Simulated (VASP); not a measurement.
# CdSnTe2 (R-3m) in VASP: a series of runs

CdSnTe2 is run at these levels: PBEsol; tasks: single point.

All numbers are computed with VASP 6.6.1; they aren't measurements. Logs are shortened: lines on timing, memory, paths and dates and some standing lists are left out, and cuts for length are marked.

### 1 The cell of the first run

The structure is trigonal, space group R-3m (No. 166). The conventional cell has a = 4.464 Å, b = 4.464 Å, c = 20.119 Å, α = 90.00°, β = 90.00°, γ = 120.00°. Cd (site symmetry -3m) has 6 Te at 3.03 Å within 4.0 Å. Sn (site symmetry -3m) has 6 Te at 3.12 Å and 6 Cd at 4.23 Å and 6 Sn at 4.46 Å within 4.5 Å. Te (site symmetry 3m) has 3 Cd at 3.03 Å and 3 Sn at 3.12 Å and 3 Te at 4.09 Å within 4.1 Å.

### 2 Single point, PBEsol (28.93 Å³/atom, c/a of the conventional cell at fixed volume 4.5072)

Contents of INCAR:

```
ALGO     = Normal         # electronic algorithm
EDIFF    = 1E-6           # SCF threshold, eV
ENCUT    = 520            # plane-wave cutoff, eV
GGA      = PS             # functional
ISIF     = 2              # what is computed and relaxed
ISMEAR   = 0              # smearing method
LASPH    = True           # aspherical terms in the spheres
LCHARG   = False          # write CHGCAR
LREAL    = False          # projectors in reciprocal space
LWAVE    = False          # write WAVECAR
NBANDS   = 27             # bands
NELM     = 80             # most SCF steps
PREC     = Accurate       # precision mode
SIGMA    = 0.15           # smearing width, eV
```

Contents of KPOINTS:

```
k-points
0
Gamma
  12 12 12
```

Contents of POSCAR:

```
CdSnTe2
1.0
    2.2318230500      1.2885436387      6.7061819007
   -2.2318230500      1.2885436387      6.7061819007
    0.0000000000     -2.5770872774      6.7061819006
Cd Sn Te
1 1 2
Direct
    0.0000000000      0.0000000000      0.0000000000
    0.5000000000      0.5000000000      0.5000000000
    0.7456598273      0.7456598273      0.7456598273
    0.2543401727      0.2543401727      0.2543401727
```

Potentials or basis: VASP PAW PBE potentials, release 64 (Cd, Sn_d, Te).

On the command line:

```
> cat potpaw_PBE.64/Cd/POTCAR potpaw_PBE.64/Sn_d/POTCAR potpaw_PBE.64/Te/POTCAR > POTCAR
> mpirun -np 1 vasp_std > vasp.out
```

OUTCAR:

```text
EDIFF = 1E-6
   ENCUT = 520
   GGA = PS
   ISIF = 2
   ISMEAR = 0
   LASPH = True
   LREAL = False
   NELM = 80
   PREC = Accurate

 ion  position               nearest neighbor table
   1  0.000  0.000  0.000-   3 3.03   4 3.03   3 3.03   3 3.03   4 3.03   4 3.03
   2  0.500  0.500  0.500-   4 3.12   3 3.12   4 3.12   4 3.12   3 3.12   3 3.12
   3  0.746  0.746  0.746-   1 3.03   1 3.03   1 3.03   2 3.12   2 3.12   2 3.12
   4  0.254  0.254  0.254-   1 3.03   1 3.03   1 3.03   2 3.12   2 3.12   2 3.12

  LATTYP: Found a trigonal (rhomboedric) cell.
 ALAT       =     7.1843061266
 COS(alpha) =     0.8069899809

  Lattice vectors:

 A1 = (   2.2318230500,   1.2885436387,   6.7061819007)
 A2 = (  -2.2318230500,   1.2885436387,   6.7061819007)
 A3 = (   0.0000000000,  -2.5770872774,   6.7061819006)

Analysis of symmetry for initial positions (statically):
=====================================================================
 Subroutine PRICEL returns:
 Original cell was already a primitive cell.

 Routine SETGRP: Setting up the symmetry group for a
 trigonal (rhombohedral) supercell.

 Subroutine GETGRP returns: Found 12 space group operations
 (whereof 12 operations were pure point group operations)
 out of a pool of 12 trial point group operations.

The static configuration has the point symmetry D_3d.

Analysis of symmetry for dynamics (positions and initial velocities):
=====================================================================
 Subroutine PRICEL returns:
 Original cell was already a primitive cell.

 Routine SETGRP: Setting up the symmetry group for a
 trigonal (rhombohedral) supercell.

 Subroutine GETGRP returns: Found 12 space group operations
 (whereof 12 operations were pure point group operations)
 out of a pool of 12 trial point group operations.

The dynamic configuration has the point symmetry D_3d.

 Subroutine INISYM returns: Found 12 space group operations
 (whereof 12 operations are pure point group operations),
 and found     1 'primitive' translations

----------------------------------------------------------------------------------------

                                     Primitive cell

  volume of cell :     115.7139

  direct lattice vectors                    reciprocal lattice vectors
     2.231823050  1.288543639  6.706181901     0.224032098  0.129344992  0.049705382
    -2.231823050  1.288543639  6.706181901    -0.224032098  0.129344992  0.049705382
     0.000000000 -2.577087277  6.706181901     0.000000000 -0.258689984  0.049705382

  length of vectors
     7.184306127  7.184306127  7.184306127     0.263421967  0.263421967  0.263421967

  position of ions in fractional coordinates (direct lattice)
     0.000000000  0.000000000  0.000000000
     0.500000000  0.500000000  0.500000000
     0.745659827  0.745659827  0.745659827
     0.254340173  0.254340173  0.254340173

  ion indices of the primitive-cell ions
   primitive index   ion index
                 1           1
                 2           2
                 3           3
                 4           4

----------------------------------------------------------------------------------------

 KPOINTS: k-points

Automatic generation of k-mesh.
 Grid dimensions read from file:
 generate k-points for:   12   12   12

 Generating k-lattice:

  Cartesian coordinates                     Fractional coordinates (reciprocal lattice)
     0.018669341  0.010778749  0.004142115     0.083333333 -0.000000000 -0.000000000
    -0.018669341  0.010778749  0.004142115    -0.000000000  0.083333333 -0.000000000
     0.000000000 -0.021557499  0.004142115    -0.000000000 -0.000000000  0.083333333

  Length of vectors
     0.021951831  0.021951831  0.021951831

  Shift w.r.t. Gamma in fractional coordinates (k-lattice)
     0.000000000  0.000000000  0.000000000

 Subroutine IBZKPT returns following result:
 ===========================================

 Found    189 irreducible k-points:

 Following reciprocal coordinates:
            Coordinates               Weight
  0.000000  0.000000  0.000000      1.000000
  0.083333  0.000000 -0.000000      6.000000
  0.166667 -0.000000 -0.000000      6.000000
  0.250000  0.000000 -0.000000      6.000000
  0.333333  0.000000 -0.000000      6.000000
  0.416667 -0.000000 -0.000000      6.000000
[... 16 lines left out ...]
  0.500000  0.166667 -0.000000     12.000000
 -0.416667  0.166667  0.000000     12.000000
 [... further k-points ...]
   k-points           NKPTS =    189   k-points in BZ     NKDIM =    189   number of bands    NBANDS=     27
   number of dos      NEDOS =    301   number of ions     NIONS =      4
   total plane-waves  NPLWV = 157464
   dimension x,y,z NGX =    54 NGY =   54 NGZ =   54
   dimension x,y,z NGXF=   108 NGYF=  108 NGZF=  108
   ions per type =               1   1   2
   NGX,Y,Z   is equivalent  to a cutoff of  12.50, 12.50, 12.50 a.u.
   NGXF,Y,Z  is equivalent  to a cutoff of  24.99, 24.99, 24.99 a.u.
 SYSTEM =  unknown system
   PREC   = accura    normal or accurate (medium, high low for compatibility)
   ISTART =      0    job   : 0-new  1-cont  2-samecut
   ICHARG =      2    charge: 1-file 2-atom 10-const
   ISPIN  =      1    spin polarized calculation?
   LNONCOLLINEAR =      F non collinear calculations
   LSORBIT =      F    spin-orbit coupling
   LASPH  =      T    aspherical Exc in radial PAW
   ENCUT  =  520.0 eV  38.22 Ry    6.18 a.u.  13.36 13.36 13.36*2*pi/ulx,y,z
   NELM   =     80;   NELMIN=  2; NELMDL= -5     # of ELM steps
   EDIFF  = 0.1E-05   stopping-criterion for ELM
   LREAL  =      F    real-space projection
   EDIFFG = 0.1E-04   stopping-criterion for IOM
   NSW    =      0    number of steps for IOM
   IBRION =     -1    ionic relax: 0-MD 1-quasi-New 2-CG
   NFREE  =      0    steps in history (QN), initial steepest desc. (CG)
   ISIF   =      2    stress and relaxation
   ISYM   =      2    0-nonsym 1-usesym 2-fastsym
   POTIM  = 0.5000    time-step for ionic-motion
   TEBEG  =    0.0;   TEEND  =   0.0 temperature during run
   PSTRESS=    0.0 pullay stress
   NELECT =      38.0000    total number of electrons
   NUPDOWN=      -1.0000    fix difference up-down
   EMIN   =  10.00;   EMAX   =-10.00  energy-range for DOS
   EFERMI =   0.00;   METHOD = LEGACY
   ISMEAR =     0;   SIGMA  =   0.15  broadening in eV -4-tet -1-fermi 0-gaus
   EFERMI_NEDOS =   21; number of points for ismear=-14 and -15
   IALGO  =     38    algorithm
   IMIX   =      4    mixing-type and parameters
     AMIX     =   0.40;   BMIX     =  1.00
     AMIX_MAG =   1.60;   BMIX_MAG =  1.00
  volume/ion in A,a.u.               =      28.93       195.22
  Fermi-wavevector in a.u.,A,eV,Ry     =   1.129469  2.134386 17.356947  1.275700
  Thomas-Fermi vector in A             =   2.266162
   LORBIT       =      0    0 simple, 1 ext, 2 COOP (PROOUT), +10 PAW based schemes
   GGA     = PS    functional components
   LHFCALC =     F    Hartree Fock is set to
   AEXX    =    0.0000 exact exchange contribution
   IVDW    =     0    specifies the selected vdW correction
   LEPSILON=     F    determine dielectric tensor
   LRPA    =     F    only Hartree local field effects (RPA)
 non-spin polarized calculation
 Gauss-broadening in eV      SIGMA  =   0.15
  energy-cutoff  :      520.00
  volume of cell :      115.71
 maximum number of plane-waves:      3145
 NGX is ok and might be reduce to    54
   NGX = 27   NGY = 27   NGZ = 27

 number of electron      38.0000003 magnetization

 Free energy of the ion-electron system (eV)
  ---------------------------------------------------
  ext. energy  EPLUGINS =         0.00000000
  ---------------------------------------------------
  free energy    TOTEN  =       -13.56716045 eV

  energy without entropy =      -13.55426067  energy(sigma->0) =      -13.56071056

 E-fermi :   5.7939     XC(G=0):  -9.9128

 val. band max:        5.7925692196   @ k =   0.5000   0.0833   0.0000
 cond. band min:       5.8058738617   @ k =  -0.1667   0.1667   0.0000
 fundamental gap:      0.0133046421
 Fermi energy:         5.7939479124

 k-point     1 :       0.0000    0.0000    0.0000
  band No.  band energies     occupation
      1     -15.7421      2.00000
      2     -15.7421      2.00000
      3     -15.7330      2.00000
      4     -15.7266      2.00000
      5     -15.7266      2.00000
      6      -6.7407      2.00000
[... 19 lines left out ...]
     26      11.1466      0.00000
     27      11.5316      0.00000

 k-point     2 :       0.0833    0.0000   -0.0000
  band No.  band energies     occupation
      1     -15.7428      2.00000
      2     -15.7420      2.00000
      3     -15.7327      2.00000
      4     -15.7267      2.00000
      5     -15.7263      2.00000
      6      -6.6877      2.00000
[... 19 lines left out ...]
     26      11.0454      0.00000
     27      11.5306      0.00000

 k-point     3 :       0.1667   -0.0000   -0.0000
  band No.  band energies     occupation
      1     -15.7446      2.00000
      2     -15.7416      2.00000
      3     -15.7318      2.00000
      4     -15.7268      2.00000
      5     -15.7252      2.00000
      6      -6.5334      2.00000
[... 19 lines left out ...]
     26      10.9507      0.00000
     27      11.5250      0.00000

 k-point     4 :       0.2500    0.0000   -0.0000
  band No.  band energies     occupation
      1     -15.7471      2.00000
      2     -15.7412      2.00000
      3     -15.7310      2.00000
      4     -15.7266      2.00000
      5     -15.7235      2.00000
      6      -6.2943      2.00000
[... 19 lines left out ...]
     26      11.4073      0.00000
     27      11.9853      0.00000
[... 516 lines left out ...]
      4     -15.7264      2.00000
      5     -15.7216      2.00000
      6      -5.8593      2.00000
[... 19 lines left out ...]
     26      11.8134      0.00000
     27      12.4367      0.00000

 k-point    23 :       0.5000    0.1667   -0.0000
  band No.  band energies     occupation
      1     -15.7501      2.00000
      2     -15.7427      2.00000
      3     -15.7293      2.00000
      4     -15.7254      2.00000
      5     -15.7211      2.00000
      6      -5.6210      2.00000
[... 19 lines left out ...]
     26      11.8531      0.00000
     27      12.8902      0.00000

 k-point    24 :      -0.4167    0.1667    0.0000
  band No.  band energies     occupation
      1     -15.7505      2.00000
      2     -15.7429      2.00000
      3     -15.7293      2.00000
      4     -15.7248      2.00000
      5     -15.7210      2.00000
      6      -5.5036      2.00000
[... 19 lines left out ...]
     26      12.1484      0.00000
     27      13.1267      0.00000

 [... further k-points ...]

------------------------ aborting loop because EDIFF is reached ----------------------------------------

  FORCE on cell =-STRESS in cart. coord.  units (eV):
  Direction    XX          YY          ZZ          XY          YZ          ZX
  --------------------------------------------------------------------------------------
  -------------------------------------------------------------------------------------
  Total       -0.4334048     -0.4334048      0.7199307      0.0000000     -0.0000000     -0.0000000
  in kB       -6.0009334     -6.0009334      9.9681786      0.0000000     -0.0000000     -0.0000000
  external PRESSURE =      -0.6778960 kB  Pullay stress =       0.0000000 kB

 VOLUME and BASIS-vectors are now :
 -----------------------------------------------------------------------------
  energy-cutoff  :      520.00
  volume of cell :      115.71
      direct lattice vectors                 reciprocal lattice vectors
     2.231823050  1.288543639  6.706181901     0.224032098  0.129344992  0.049705382
    -2.231823050  1.288543639  6.706181901    -0.224032098  0.129344992  0.049705382
     0.000000000 -2.577087277  6.706181901     0.000000000 -0.258689984  0.049705382

 POSITION                                       TOTAL-FORCE (eV/Angst)
 -----------------------------------------------------------------------------------
      0.00000      0.00000      0.00000         0.000000     -0.000000      0.000000
      0.00000      0.00000     10.05927        -0.000000     -0.000000      0.000000
      0.00000      0.00000     15.00159         0.000000     -0.000000      0.026982
      0.00000      0.00000      5.11695         0.000000      0.000000     -0.026982
 -----------------------------------------------------------------------------------
    total drift:                                0.000000      0.000000      0.000000

  FREE ENERGIE OF THE ION-ELECTRON SYSTEM (eV)
  ---------------------------------------------------
  free  energy   TOTEN  =       -13.5671604524 eV

  energy  without entropy=      -13.5542606655  energy(sigma->0) =      -13.56071056
```

It took 9.3 min on 1 thread of AMD EPYC 9R45 (Zen 5), shared host; peak memory 0.82 GiB.

Results:

| Property | Result |
| --- | --- |
| Free energy | -13.5672 eV |
| Pressure | -0.1 GPa |
| Largest force | 0.027 eV/Å |
| Band gap on the k mesh | zero (bands 19 and 20 overlap by 0.65 eV) |

Forces on the atoms (eV/Å):
```
Cd   0.000  0.000  0.000
Sn   0.000  0.000  0.000
Te   0.000  0.000  0.027
Te   0.000  0.000 -0.027
```

Stress tensor (GPa, compression positive):
```
-0.60  0.00  0.00
 0.00 -0.60  0.00
 0.00  0.00  1.00
```

Levels at points of the mesh, in eV from the Fermi level:
```csv
k point,band 16,band 17,band 18,band 19,band 20,band 21,band 22,band 23
"(0.00, 0.00, 0.00)",-1.70,-1.30,-1.30,-1.12,0.77,1.28,1.28,2.24
"(0.50, 0.00, 0.00)",-3.24,-2.65,-2.50,-1.36,-0.51,3.51,3.82,4.14
"(0.50, 0.50, 0.00)",-3.45,-2.85,-1.03,-0.82,1.13,1.67,2.28,2.75
"(0.50, 0.50, 0.50)",-1.63,-1.52,-1.52,0.09,0.55,2.06,2.06,3.13
```

Caveat: the cell differs from its parent crystal (c/a of the conventional cell at fixed volume 4.5072); semilocal functionals underestimate gaps, and a narrow one can read as zero; the PAW data sets were made with another functional, which shifts forces and pressure a little; spin-orbit coupling is left out, which moves the levels of the heavy elements.

(Continued in part 2 of 3.)

The gap in the log of VASP goes by the Fermi energy; the results here count the filled bands.